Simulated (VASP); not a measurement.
# Ge3Bi4O12 (I-43d) in VASP: notebook, part 2 of 2

VASP 6.6.1. Earlier steps stand in the parts before.

## (3) Relaxation of cell and atoms, PBEsol

This run uses another cell than the first one, of 15.17 Å³/atom, 0.996 times its volume.

The input, INCAR:

```
PREC = Accurate ; ENCUT = 600
EDIFF = 1E-7 ; ISMEAR = 0
SIGMA = 0.03 ; LREAL = Auto
LASPH = True ; NELM = 80
ALGO = Normal ; ISIF = 3
LWAVE = False ; LCHARG = False
GGA = PS ; IBRION = 2
NSW = 90 ; EDIFFG = -0.005
KPAR = 8
```

The input, KPOINTS:

```
regular mesh
0
Gamma
  4 4 4
```

The input, POSCAR:

```
Ge3Bi4O12                               
1.0
   -5.2423589751      5.2423589751      5.2423589751
    5.2423589751     -5.2423589751      5.2423589751
    5.2423589751      5.2423589751     -5.2423589751
  Ge              Bi              O             
     6     8    24
Direct
     0.2500000000000000    0.6250000000000000    0.3750000000000000
     0.3750000000000000    0.2500000000000000    0.6250000000000000
     0.7500000000000000    0.8750000000000000    0.1250000000000000
     0.1250000000000000    0.7500000000000000    0.8750000000000000
     0.6250000000000000    0.3750000000000000    0.2500000000000000
     0.8750000000000000    0.1250000000000000    0.7500000000000000
     0.1691732300415253    0.1691732300415253    0.1691732300415253
     0.8308267699584746    0.5000000000000000    0.0000000000000000
     0.5000000000000000    0.0000000000000000    0.3308267699584748
     0.0000000000000000    0.8308267699584746    0.5000000000000000
     0.3308267699584748    0.5000000000000000    0.0000000000000000
     0.6691732300415254    0.6691732300415254    0.6691732300415254
     0.0000000000000000    0.3308267699584748    0.5000000000000000
     0.5000000000000000    0.0000000000000000    0.8308267699584746
     0.4143798398238682    0.3626645643084646    0.1969363467989224
     0.6373354356915351    0.3342717824904575    0.0517152755154034
     0.6657282175095423    0.2174434930249457    0.3030636532010775
     0.7825565069750541    0.5856201601761319    0.4482847244845966
     0.0856201601761318    0.2825565069750542    0.9482847244845966
     0.8626645643084649    0.9143798398238681    0.6969363467989224
     0.8342717824904577    0.1373354356915352    0.5517152755154034
     0.7174434930249459    0.1657282175095423    0.8030636532010776
     0.1969363467989224    0.4143798398238682    0.3626645643084646
     0.0517152755154034    0.6373354356915351    0.3342717824904575
     0.3030636532010775    0.6657282175095423    0.2174434930249457
     0.4482847244845967    0.7825565069750541    0.5856201601761319
     0.9482847244845966    0.0856201601761318    0.2825565069750542
     0.6969363467989224    0.8626645643084649    0.9143798398238681
     0.5517152755154034    0.8342717824904577    0.1373354356915352
     0.8030636532010776    0.7174434930249459    0.1657282175095423
     0.5856201601761319    0.4482847244845966    0.7825565069750541
     0.3626645643084646    0.1969363467989224    0.4143798398238682
     0.3342717824904575    0.0517152755154034    0.6373354356915351
     0.2174434930249457    0.3030636532010775    0.6657282175095423
     0.9143798398238681    0.6969363467989224    0.8626645643084649
     0.1373354356915352    0.5517152755154034    0.8342717824904577
     0.1657282175095423    0.8030636532010776    0.7174434930249459
     0.2825565069750542    0.9482847244845966    0.0856201601761318
```

Potentials or basis: VASP PAW PBE potentials, release 64 (Ge_d, Bi_d, O).

Launch:

```bash
$ cat potpaw_PBE.64/Ge_d/POTCAR potpaw_PBE.64/Bi_d/POTCAR potpaw_PBE.64/O/POTCAR > POTCAR
$ mpirun -np 8 vasp_std > vasp.out
```

Wall time 15 min (8 MPI ranks of Intel Xeon 6975P-C (Granite Rapids), shared host); peak memory 1.6 GiB.

The run converged. Its results:

```
Free energy                            : -247.1861 eV
Relaxed volume                         : 15.17 Å³/atom
Relaxed cell                           : a = 9.081 Å, b = 9.081 Å, c = 9.081 Å, α = 109.47°, β = 109.47°, γ = 109.47°
Space group after relaxing (to 0.05 Å) : I-43d (No. 220)
Energy gained by relaxing              : 0.0 meV/atom
Ionic steps                            : 4
Pressure after relaxing                : 0.0 GPa
Largest force after relaxing           : 0.005 eV/Å
Band gap on the k mesh                 : 3.58 eV, indirect (least direct gap 3.64 eV)
```

Forces on the atoms (eV/Å):
```
Ge   0.000  0.000  0.000
Ge   0.000  0.000  0.000
Ge   0.000  0.000  0.000
Ge   0.000  0.000  0.000
Ge   0.000  0.000  0.000
Ge   0.000  0.000  0.000
Bi   0.001  0.001  0.001
Bi   0.001 -0.001 -0.001
Bi  -0.001 -0.001  0.001
Bi  -0.001  0.001 -0.001
Bi   0.001 -0.001 -0.001
Bi   0.001  0.001  0.001
Bi  -0.001  0.001 -0.001
Bi  -0.001 -0.001  0.001
O    0.001 -0.001 -0.004
O   -0.001 -0.001  0.004
O   -0.001  0.001 -0.004
O    0.001  0.001  0.004
O    0.001  0.001  0.004
O   -0.001  0.001 -0.004
O   -0.001 -0.001  0.004
O    0.001 -0.001 -0.004
O   -0.004  0.001 -0.001
O    0.004 -0.001 -0.001
O   -0.004 -0.001  0.001
O    0.004  0.001  0.001
O    0.004  0.001  0.001
O   -0.004 -0.001  0.001
O    0.004 -0.001 -0.001
O   -0.004  0.001 -0.001
O    0.001  0.004  0.001
O   -0.001 -0.004  0.001
O   -0.001  0.004 -0.001
O    0.001 -0.004 -0.001
O    0.001 -0.004 -0.001
O   -0.001  0.004 -0.001
O   -0.001 -0.004  0.001
O    0.001  0.004  0.001
```

Step by step:
| step | energy change (eV) | largest force (eV/Å) | pressure (GPa) | volume (Å³) |
| --- | --- | --- | --- | --- |
| 1 | 0.0000 | 0.0095 | 0.03 | 576.29 |
| 2 | -0.0001 | 0.0057 | -0.02 | 576.50 |
| 3 | -0.0001 | 0.0056 | -0.03 | 576.51 |
| 4 | -0.0001 | 0.0046 | 0.00 | 576.41 |

Final structure:
```cif
data_structure
_symmetry_space_group_name_H-M 'P 1'
_symmetry_Int_Tables_number 1
_cell_length_a 9.0807
_cell_length_b 9.0807
_cell_length_c 9.0807
_cell_angle_alpha 109.471
_cell_angle_beta 109.471
_cell_angle_gamma 109.471
_cell_volume 576.41
loop_
_atom_site_label
_atom_site_type_symbol
_atom_site_fract_x
_atom_site_fract_y
_atom_site_fract_z
_atom_site_occupancy
Ge1 Ge 0.25000 0.62500 0.37500 1
Ge2 Ge 0.37500 0.25000 0.62500 1
Ge3 Ge 0.75000 0.87500 0.12500 1
Ge4 Ge 0.12500 0.75000 0.87500 1
Ge5 Ge 0.62500 0.37500 0.25000 1
Ge6 Ge 0.87500 0.12500 0.75000 1
Bi1 Bi 0.16909 0.16909 0.16909 1
Bi2 Bi 0.83091 0.50000 0.00000 1
Bi3 Bi 0.50000 0.00000 0.33091 1
Bi4 Bi 0.00000 0.83091 0.50000 1
Bi5 Bi 0.33091 0.50000 0.00000 1
Bi6 Bi 0.66909 0.66909 0.66909 1
Bi7 Bi 0.00000 0.33091 0.50000 1
Bi8 Bi 0.50000 0.00000 0.83091 1
O1 O 0.41440 0.36263 0.19701 1
O2 O 0.63737 0.33438 0.05177 1
O3 O 0.66562 0.21739 0.30299 1
O4 O 0.78261 0.58560 0.44823 1
O5 O 0.08560 0.28261 0.94823 1
O6 O 0.86263 0.91440 0.69701 1
O7 O 0.83438 0.13737 0.55177 1
O8 O 0.71739 0.16562 0.80299 1
O9 O 0.19701 0.41440 0.36263 1
O10 O 0.05177 0.63737 0.33438 1
O11 O 0.30299 0.66562 0.21739 1
O12 O 0.44823 0.78261 0.58560 1
O13 O 0.94823 0.08560 0.28261 1
O14 O 0.69701 0.86263 0.91440 1
O15 O 0.55177 0.83438 0.13737 1
O16 O 0.80299 0.71739 0.16562 1
O17 O 0.58560 0.44823 0.78261 1
O18 O 0.36263 0.19701 0.41440 1
O19 O 0.33438 0.05177 0.63737 1
O20 O 0.21739 0.30299 0.66562 1
O21 O 0.91440 0.69701 0.86263 1
O22 O 0.13737 0.55177 0.83438 1
O23 O 0.16562 0.80299 0.71739 1
O24 O 0.28261 0.94823 0.08560 1
```

Levels at points of the mesh, in eV from the valence-band top:
```csv
k point,band 170,band 171,band 172,band 173,band 174,band 175,band 176,band 177,band 178,band 179
"(0.00, 0.00, 0.00)",-0.34,-0.34,-0.08,-0.08,-0.08,3.89,3.89,3.89,4.09,4.09
"(0.50, 0.00, 0.00)",-0.47,-0.27,-0.27,-0.11,-0.11,3.71,3.71,3.94,3.94,4.40
"(0.50, 0.50, 0.50)",-0.47,-0.47,-0.47,0.00,0.00,3.78,3.78,3.78,3.78,3.78
```

Caveat: the PAW data sets were made with another functional, which shifts forces and pressure a little; spin-orbit coupling is left out, which as a rule narrows the gap of such compounds by several tenths of an eV. A hybrid or GW would open this gap; PBEsol tends to underestimate it.
